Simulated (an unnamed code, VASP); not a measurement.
# CsBr: VASP beside the unnamed code

Aim: how closely do two programs agree when they are given the same cell, functional and k mesh? The cell is taken from a series of runs on this material, whose earlier steps may have relaxed, scaled, displaced or heated it; both programs get it as it stands.

Method: plane waves, with VASP 6.6.1 beside it; PBE with D3(BJ), in the unnamed code.

**1. Set-up**

Symmetry: Pm-3m, No. 221, cubic system. Conventional cell: a = 4.326 Å, b = 4.326 Å, c = 4.326 Å, α = 90.00°, β = 90.00°, γ = 90.00°. Nearest to Cs lie 8 Br at 3.75 Å. Nearest to Br lie 8 Cs at 3.75 Å. Farther neighbours and most contacts between anions are not listed.

**2. VASP: relaxation of cell and atoms, PBE with D3(BJ)**

The relaxed volume is the usual yardstick between codes: in a stiff, nearly cubic crystal its relative difference is about their pressure difference at one cell divided by the bulk modulus.

Lines of VASP's logs that name or quote its potential files are left out.

INCAR

```
SYSTEM = CsBr
PREC     = Accurate       ! precision mode
ENCUT    = 600            ! plane-wave cutoff, eV
EDIFF    = 1E-6           ! SCF threshold, eV
ISMEAR   = 0              ! smearing method
SIGMA    = 0.02           ! smearing width, eV
LREAL    = .False.        ! projectors in reciprocal space
LASPH    = .True.         ! aspherical terms in the spheres
NELM     = 80             ! most SCF steps
ALGO     = Normal         ! electronic algorithm
ISIF     = 3              ! what is computed and relaxed
LWAVE    = .False.        ! write WAVECAR
LCHARG   = .False.        ! write CHGCAR
GGA      = PE             ! functional
IVDW     = 12             ! dispersion correction
IBRION   = 2              ! ionic algorithm
NSW      = 80             ! ionic steps
EDIFFG   = -0.005         ! ionic threshold
```

POSCAR

```
CsBr
1.0
    4.3256222200      0.0000000000      0.0000000000
    0.0000000000      4.3256222200      0.0000000000
    0.0000000000      0.0000000000      4.3256222200
Cs Br
1 1
Direct
    0.0000000000      0.0000000000      0.0000000000
    0.5000000000      0.5000000000      0.5000000000
```

KPOINTS

```
regular mesh
0
Gamma
  6 6 6
  0 0 0
```

PAW data sets: Cs_sv and Br (PBE family, release 64).

The run is started by

```console
mpirun -np 1 vasp_std > vasp.out
```

Numbers of over 12 decimals in the logs are rounded to 6 here.

The program printed:

```text
[banner, memory and clock lines left out]
POSCAR found type information on POSCAR CsBr
 POSCAR found :  2 types and       2 ions
 LDA part: xc-table for (Slater+PW92), standard interpolation
 POSCAR, INCAR and KPOINTS ok, starting setup
 FFT: planning ... GRIDC
 FFT: planning ... GRID_SOFT
 FFT: planning ... GRID
 WAVECAR not read
 entering main loop
N       E                     dE             d eps       ncg     rms          rms(c)
DAV:   1     0.100666602852E+03    0.10067E+03   -0.71615E+03   480   0.125E+03
DAV:   2     0.130960313832E+01   -0.99357E+02   -0.92631E+02   736   0.187E+02
DAV:   3    -0.620721480838E+01   -0.75168E+01   -0.74898E+01   616   0.584E+01
DAV:   4    -0.628608498847E+01   -0.78870E-01   -0.78847E-01   540   0.704E+00
DAV:   5    -0.628674265910E+01   -0.65767E-03   -0.65727E-03   604   0.635E-01    0.180E+00
DAV:   6    -0.605162219902E+01    0.23512E+00   -0.35891E-01   532   0.307E+00    0.110E+00
DAV:   7    -0.601330707429E+01    0.38315E-01   -0.18311E-01   592   0.223E+00    0.586E-01
DAV:   8    -0.601610773540E+01   -0.28007E-02   -0.11711E-02   552   0.787E-01    0.926E-02
DAV:   9    -0.601649430697E+01   -0.38657E-03   -0.22075E-03   580   0.296E-01    0.774E-02
DAV:  10    -0.601655143970E+01   -0.57133E-04   -0.14350E-04   552   0.102E-01    0.128E-02
DAV:  11    -0.601655758984E+01   -0.61501E-05   -0.34852E-05   576   0.389E-02    0.457E-03
DAV:  12    -0.601655747748E+01    0.11236E-06   -0.64660E-06   576   0.166E-02
   1 F= -.64473423E+01 E0= -.64473423E+01  d E =-.644734E+01
[...]
2 F= -.64477442E+01 E0= -.64477442E+01  d E =-.401920E-03
[...]
3 F= -.64478270E+01 E0= -.64478270E+01  d E =-.484668E-03
[...]
4 F= -.64478497E+01 E0= -.64478497E+01  d E =-.507424E-03
       N       E                     dE             d eps       ncg     rms          rms(c)
DAV:   1    -0.601289712571E+01   -0.16557E-02   -0.11103E-02   480   0.677E-01    0.110E-01
DAV:   2    -0.601242431244E+01    0.47281E-03   -0.69427E-04   496   0.156E-01    0.449E-02
DAV:   3    -0.601231335504E+01    0.11096E-03   -0.34301E-04   488   0.110E-01    0.169E-02
DAV:   4    -0.601230827250E+01    0.50825E-05   -0.11122E-05   504   0.218E-02    0.517E-03
DAV:   5    -0.601230786408E+01    0.40842E-06   -0.89009E-07   280   0.646E-03
   5 F= -.64478629E+01 E0= -.64478629E+01  d E =-.520637E-03
[... lines that VASP prints between these steps are left out, but for these:]
 ZBRENT: increasing intervall
 ZBRENT: bracketing found
 ZBRENT: interpolating
 reached required accuracy - stopping structural energy minimisation
```

Parts of OUTCAR (step 2):

```text
 ion  position               nearest neighbor table
   1  0.000  0.000  0.000-
   2  0.500  0.500  0.500-

----------------------------------------------------------------------------------------

  volume of cell :      80.9368

  direct lattice vectors                    reciprocal lattice vectors
     4.325622220  0.000000000  0.000000000     0.231180614  0.000000000  0.000000000
     0.000000000  4.325622220  0.000000000     0.000000000  0.231180614  0.000000000
     0.000000000  0.000000000  4.325622220     0.000000000  0.000000000  0.231180614

 Following reciprocal coordinates:
            Coordinates               Weight
  0.000000  0.000000  0.000000      1.000000
  0.166667  0.000000  0.000000      6.000000
  0.333333  0.000000  0.000000      6.000000
  0.500000  0.000000  0.000000      3.000000
  0.166667  0.166667  0.000000     12.000000
  0.333333  0.166667  0.000000     24.000000
  0.500000  0.166667  0.000000     12.000000
  0.333333  0.333333  0.000000     12.000000
  0.500000  0.333333  0.000000     12.000000
  0.500000  0.500000  0.000000      3.000000
  0.166667  0.166667  0.166667      8.000000
  0.333333  0.166667  0.166667     24.000000
  0.500000  0.166667  0.166667     12.000000
  0.333333  0.333333  0.166667     24.000000
  0.500000  0.333333  0.166667     24.000000
  0.500000  0.500000  0.166667      6.000000
  0.333333  0.333333  0.333333      8.000000
  0.500000  0.333333  0.333333     12.000000
  0.500000  0.500000  0.333333      6.000000
  0.500000  0.500000  0.500000      1.000000
[...]
1     -20.1537      2.00000
      2     -12.7240      2.00000
      3      -6.9276      2.00000
      4      -6.8187      2.00000
      5      -6.7308      2.00000
      6      -0.9162      2.00000
      7      -0.5704      2.00000
      8      -0.4533      2.00000
      9       5.0571      0.00000
     10       5.1389      0.00000
     11       5.5191      0.00000
     12       8.0542      0.00000

 k-point     6 :       0.3333    0.1667    0.0000
  band No.  band energies     occupation
      1     -20.1295      2.00000
      2     -12.7159      2.00000
      3      -7.1053      2.00000
      4      -6.8514      2.00000
      5      -6.6853      2.00000
      6      -1.3011      2.00000
      7      -0.6602      2.00000
      8      -0.5044      2.00000
      9       5.4360      0.00000
     10       5.9247      0.00000
     11       6.6952      0.00000
     12       7.7854      0.00000

 k-point     7 :       0.5000    0.1667    0.0000
  band No.  band energies     occupation
      1     -20.1173      2.00000
      2     -12.7125      2.00000
      3      -7.1944      2.00000
      4      -6.8603      2.00000
      5      -6.6620      2.00000
      6      -1.4816      2.00000
      7      -0.6918      2.00000
      8      -0.5321      2.00000
      9       5.6378      0.00000
     10       6.4398      0.00000
     11       6.9521      0.00000
     12       7.9329      0.00000

 k-point     8 :       0.3333    0.3333    0.0000
  band No.  band energies     occupation
      1     -20.1071      2.00000
      2     -12.6761      2.00000
      3      -7.2082      2.00000
      4      -7.1033      2.00000
      5      -6.6492      2.00000
      6      -1.1474      2.00000
      7      -0.8429      2.00000
      8      -0.4547      2.00000
      9       5.2668      0.00000
     10       5.7176      0.00000
     11       7.1770      0.00000
     12       7.7967      0.00000

------------------------ aborting loop because EDIFF is reached ----------------------------------------

 Edisp (eV)   -0.43556

 E8    (eV) :    -0.2229

  FORCE on cell =-STRESS in cart. coord.  units (eV):
  Direction    XX          YY          ZZ          XY          YZ          ZX
  --------------------------------------------------------------------------------------
  augment   -20.10419   -20.10419   -20.10419    -0.00000     0.00000     0.00000
  -------------------------------------------------------------------------------------
  Total      -0.00574    -0.00574    -0.00574     0.00000    -0.00000     0.00000
  in kB      -0.11488    -0.11488    -0.11488     0.00000    -0.00000     0.00000
  external pressure =       -0.11 kB  Pullay stress =        0.00 kB

 VOLUME and BASIS-vectors are now :
 -----------------------------------------------------------------------------
  energy-cutoff  :      600.00
  volume of cell :       80.02
      direct lattice vectors                 reciprocal lattice vectors
     4.309191662  0.000000000 -0.000000000     0.232062085  0.000000000 -0.000000000
    -0.000000000  4.309191662 -0.000000000    -0.000000000  0.232062085  0.000000000
     0.000000000  0.000000000  4.309191662     0.000000000  0.000000000  0.232062085

 POSITION                                       TOTAL-FORCE (eV/Angst)
 -----------------------------------------------------------------------------------
      0.00000      0.00000      0.00000         0.000000      0.000000      0.000000
      2.15460      2.15460      2.15460        -0.000000      0.000000      0.000000
 -----------------------------------------------------------------------------------
    total drift:                                0.000000      0.000000      0.000000

  FREE ENERGIE OF THE ION-ELECTRON SYSTEM (eV)
  ---------------------------------------------------
  free  energy   TOTEN  =        -6.4478629468 eV

  energy  without entropy=       -6.4478629468  energy(sigma->0) =       -6.44786295

 reached required accuracy - stopping structural energy minimisation

[... 12 further parts left out ...]
```

CONTCAR:

```
CsBr
   1.00000000000000
     4.3091916620982289    0.0000000000000000   -0.0000000000000000
    -0.0000000000000000    4.3091916620982289   -0.0000000000000000
     0.0000000000000000    0.0000000000000000    4.3091916620982289
  Cs              Br
     1     1
Direct
     0.0000000000000000    0.0000000000000000    0.0000000000000000
     0.5000000000000000    0.5000000000000000    0.5000000000000000
```

**3. The unnamed code: relaxation of cell and atoms, PBE with D3(BJ)**

The unnamed code runs on its default PAW (the set named soft_2) files.

The same cell, functional, mesh and smearing now go to the unnamed code, which takes its cutoff from its data sets.

input.yaml

```yaml
crystal:
  lattice:
    - [4.32562222, 0.0, 0.0]
    - [0.0, 4.32562222, 0.0]
    - [0.0, 0.0, 4.32562222]
  atoms:
    - { symbol: Cs, position: [0.0, 0.0, 0.0] }
    - { symbol: Br, position: [0.5, 0.5, 0.5] }
kpoints:
  mp_grid: { grid: [6, 6, 6] }
hamiltonian:
  xc: pbe
  dispersion: d3bj
scf:
  occupations: { method: gaussian, width: 0.02 }
output:
  forces: true
  stress: true
  eigenvalues: true
relax:
  adjacent_minimum: "off"
  f_tol: 0.005
  max_steps: 60
  cell: { stress_tol: 0.03 }
```

The run is started by

```console
dft run input.yaml --threads 4 --pin off --max-ram 8192MiB --backend cpu --events-out ev --progress --plain --runs-dir out
```

The program printed:

```text
Engine: dft, x86_64-unknown-linux-gnu
Pseudopotentials: kind: paw
Pseudopotential: Cs, paw, valence charge 9, recommended cutoff 420 eV (normal), Cs.paw
Pseudopotential: Br, paw, valence charge 7, recommended cutoff 420 eV (normal), Br.paw
Functional definition: PBE
  parameter kappa = 0.804
  parameter beta = 0.066725
  exchange = pbe_x(kappa = kappa, mu = beta*pi^2/3)
  correlation = pbe_c(beta = beta)
Crystal: 2 atoms, lattice volume = 80.937 Å³
Basis set: ecut = 420 eV, 1575 PW (Γ), exchange–correlation on 60×60×60 points (8 copies of the dense FFT grid, shifted against one another)
Bands: 12, of which v1, the nominal top of the filled ones, is band 8 counted from 1 (7 counted from 0)
Symmetry: 48 space group operations
Space group: Pm-3m (ITA 221), of the structure as read, at distance tolerance 4.3e-5 Å
k-points: 20 of 216
Non-local potential: Cs, projectors of the file, l = 0: 3, l = 1: 2, l = 2: 2, l = 3: 2
Non-local potential: Br, projectors of the file, l = 0: 2, l = 1: 2, l = 2: 2
PAW form: soft (Blöchl's): semilocal exchange-correlation on the pseudo side does not see the compensation charge
PAW one-centre angular grid: Cs, 194 points (default); XC on 64 Gauss nodes
PAW one-centre angular grid: Br, 110 points (default); XC on 64 Gauss nodes
Initial density: superposition of atomic densities (neutral atoms: chi_scale 0, normalization atom), corrected by the library's trained network
Initial wavefunctions: pseudopotential atomic-orbital guess
Functional: x = pbe(κ = 0.804, μ = 0.219515), c = pbe(β = 0.066725)
SCF iter   1: F=—  HF=-8457.906535 eV  |F-HF|=—  |Δ(HF+E_count)|=         —  Δρ=3.11e-4  dr2=7.67e-5  ethr=1.77e-3  ⟨swp⟩=8.2  Hψ=1761  notcnv=0
preconditioner: auto → Resta (q_TF=auto, 2.082 Å⁻¹)  ε∞=2.7  [insulator: Δε(μ)=4.427 eV  Ē_g=11.692 eV  σ=0.020 eV  W_gap=1.00  n_scr=18 (ndim 8)  ℏωp=15.4 eV  f_vac=0.000  D(μ)=0.00/eV (n_scr^D=0)  ε∞_Penn≈2.7]
SCF iter   2: F=—  HF=-8457.907022 eV  |F-HF|=—  |Δ(HF+E_count)|=   4.87e-4  Δρ=2.18e-4  dr2=5.48e-5  ethr=4.79e-7  ⟨swp⟩=3.2  Hψ=740  notcnv=0
SCF iter   3: F=—  HF=-8457.907148 eV  |F-HF|=—  |Δ(HF+E_count)|=   1.25e-4  Δρ=9.54e-5  dr2=6.99e-6  ethr=3.43e-7  ⟨swp⟩=2.0  Hψ=410  notcnv=0
SCF iter   4: F=—  HF=-8457.907157 eV  |F-HF|=—  |Δ(HF+E_count)|=   9.78e-6  Δρ=5.13e-5  dr2=2.93e-6  ethr=4.37e-8  ⟨swp⟩=2.1  Hψ=360  notcnv=0
iter 5 did not close the SCF: its close was put off for the readings that it lacked (scf_convergence_deferred on its scf_iter line)
SCF iter   5: F=-8457.907157 eV  HF=-8457.907157 eV  |F-HF|=1.73e-9  |Δ(HF+E_count)|=   5.43e-7  Δρ=3.59e-6  dr2=1.38e-8  ethr=1.83e-8  ⟨swp⟩=2.0  Hψ=364  notcnv=0
SCF iter   6: F=-8457.907157 eV  HF=-8457.907157 eV  |F-HF|=3.04e-10  |Δ(HF+E_count)|=   9.20e-9  Δρ=6.39e-7  dr2=6.33e-10  ethr=8.63e-11  ⟨swp⟩=2.8  Hψ=917  notcnv=0
SCF 1 converged in 6 iterations: F = -8457.907157 eV  dr2 = 6.33e-10
  greatest PAW one-centre occupation: 0.925 electrons in one spin orbital (limit 2), on the Cs atom at site 0 (counted from 0), in its partial waves of l = 0
relax step   1: F+E_penalty+E_count = -8457.90715690 eV  Δ(F+E_penalty+E_count) = +0.000e0 eV  max|allowed force component| = 2.383e-30 eV/Å  Δτ_max = 0.0000 Å  P = -0.218 GPa  Ω = 80.937 Å³  (6 SCF iters, dr2 threshold 1.00e-7 eV, accepted)
[...]
relax step   2: F+E_penalty+E_count = -8457.90769376 eV  Δ(F+E_penalty+E_count) = -5.369e-4 eV  max|allowed force component| = 6.348e-31 eV/Å  Δτ_max = 0.0000 Å  P = -0.138 GPa  Ω = 80.465 Å³  energy of the carried Pulay correction = +1.234e-5 eV  (4 SCF iters, dr2 threshold 1.19e-7 eV, accepted)
[...]
relax step   3: F+E_penalty+E_count = -8457.90805213 eV  Δ(F+E_penalty+E_count) = -3.584e-4 eV  max|allowed force component| = 5.177e-31 eV/Å  Δτ_max = 0.0000 Å  P = +0.005 GPa  Ω = 79.665 Å³  energy of the carried Pulay correction = +3.346e-5 eV  (4 SCF iters, dr2 threshold 4.76e-8 eV, accepted)
[...]
relax step   4: F+E_penalty+E_count = -8457.90801999 eV  Δ(F+E_penalty+E_count) = +3.214e-5 eV  max|allowed force component| = 1.578e-30 eV/Å  Δτ_max = 0.0000 Å  P = +0.005 GPa  Ω = 79.665 Å³  stress off target by 4.84e-3 GPa  SCF on the basis re-selected at this cell (its energy is not comparable with the rows above)  (5 SCF iters)
basis re-selected at this cell: Δ(F+E_penalty+E_count) = +3.214e-5 eV, ΔP = +0.000 GPa vs the last step (what re-selecting the basis moved, of the pressure what is left beyond the Pulay correction that the steps carried, after the strain that the cell walked since its last selection, with what the two solves' SCF thresholds leave and, on support functions, any second-order correction that the steps lacked; it is no m [...]
SCF converged after 5 iterations
Free energy (F): -8457.908020 eV
Harris-Foulkes:  -8457.908020 eV  (|F-HF|=5.46e-12)
Internal energy: -8457.908020 eV  (E = F + TS)
E sigma→0 (E₀):  -8457.908020 eV
Fermi energy:    5.240319 eV
--- Per-component energies (eV) ---
  E_band       = -58.546925
  E_kinetic    = 276.882422
  E_local      = -418.314325  (includes V_loc(G=0)·N_el)
  E_nonlocal   = 100.326225
  E_hartree    = 123.214644
  E_xc         = -440.029067
  E_vxc        = -231.598895  (∫ρ·V_xc dr)
  E_paw        = -7313.293959  (= ΣΔE_a)
  E_vpaw       = -32.271630  (= ΣTr[D̂ρ^β])
  E_aug_tail   = -0.000002  (compensation charges beyond the density's cutoff)
  E_ewald      = -786.256365
  E_disp       = -0.437594  (pairwise vdW)
  E_smearing   = -0.000000  (= −TS)
  E_closure    = 0.000000  (closes the sum)
  Σ components = -8457.908020   (vs F -8457.908020, Δ=0.00e0)
--- Forces (eV/Å), atoms counted from 1 ---
  atom   1  Cs     0.00000000     0.00000000    -0.00000000
  atom   2  Br     0.00000000    -0.00000000     0.00000000
  max |Σ_I F_I| component: 3.16e-30 eV/Å
--- Stress (GPa, compression-positive) ---
        0.004843       0.000000       0.000000
        0.000000       0.004843       0.000000
        0.000000       0.000000       0.004843
  P = ⅓ Tr σ = 0.0048 GPa (0.048 kbar)
--- Band table (eV; the first three rows and the last of 20) ---
  k-point 0: bands = [... 4 lower, -3.3752, 2.9977, 2.9977, 2.9977, 7.4827, 7.9366, 7.9366, 12.1038]
  k-point 1: bands = [... 4 lower, -3.3502, 2.5970, 2.9498, 2.9498, 8.1101, 8.1286, 8.5274, 11.9393]
  k-point 2: bands = [... 4 lower, -3.2991, 1.9671, 2.8507, 2.8507, 8.5721, 9.4541, 9.8805, 11.8154]
  k-point 19: bands = [... 4 lower, -3.7684, 1.8531, 1.8531, 1.8531, 11.2823, 11.2823, 11.2823, 12.1041]
--- Relaxed structure (3 steps of the walk, 3 accepted, 1 SCFs on fresh bases) ---
  F+E_penalty+E_count = -8457.90801999 eV   max|allowed force component| = 1.578e-30 eV/Å   (the final SCF, on the basis selected at the relaxed cell)
  cell:  # Å, volume = 79.6652 Å³
    - [4.302850, 0, 0]
    - [0, 4.302850, 0]
    - [0, 0, 4.302850]
  atoms:
    - { symbol: Cs, position: [0, 0, 0] }
    - { symbol: Br, position: [0.5, 0.5, 0.5] }
```

The job ended after 1 s (4 threads of Intel Xeon 6975P-C (Granite Rapids), shared host; peak memory 0.45 GiB).

**4. Side by side**

Known differences besides the potentials themselves: the cutoff is 420 eV in the unnamed code and 600 eV in VASP; the unnamed code adds a Pulay correction to the stress that steers its cell, VASP none. Total energies have different zeros and are not compared.

The two programs side by side:

```csv
quantity,unnamed code,VASP,difference
volume (Å³),79.67,80.02,-0.44 %
"edge a after relaxation, in the typed setting (Å)",4.303,4.309,-0.15 %
```

**5. Outcome**

```
difference in volume (relaxation of cell and atoms, PBE with D3(BJ)) : -0.44 %
```

What this shows: The difference in volume is -0.44 % (relaxation of cell and atoms, PBE with D3(BJ)), within the 1.2 % picked in this series as the mark of a large difference, as far as the stopping tolerances let one tell. How closely two codes agree says nothing of how well the functional describes the real material.

[Lines on the potential files, build, host, timing and source positions are cut from VASP's logs without a mark.]

[Logs are printed without paths, hosts, clocks, repeated set-up lines and the standing remarks that a program may print on its own settings, such as how far it seeks lower states.]

[Hosts, paths, dates, database ids (printed as entryN), source tags and the programs' standing remarks are cut or masked in the printed files.]

[VASP runs that did not converge can be left out without a line of their own.]
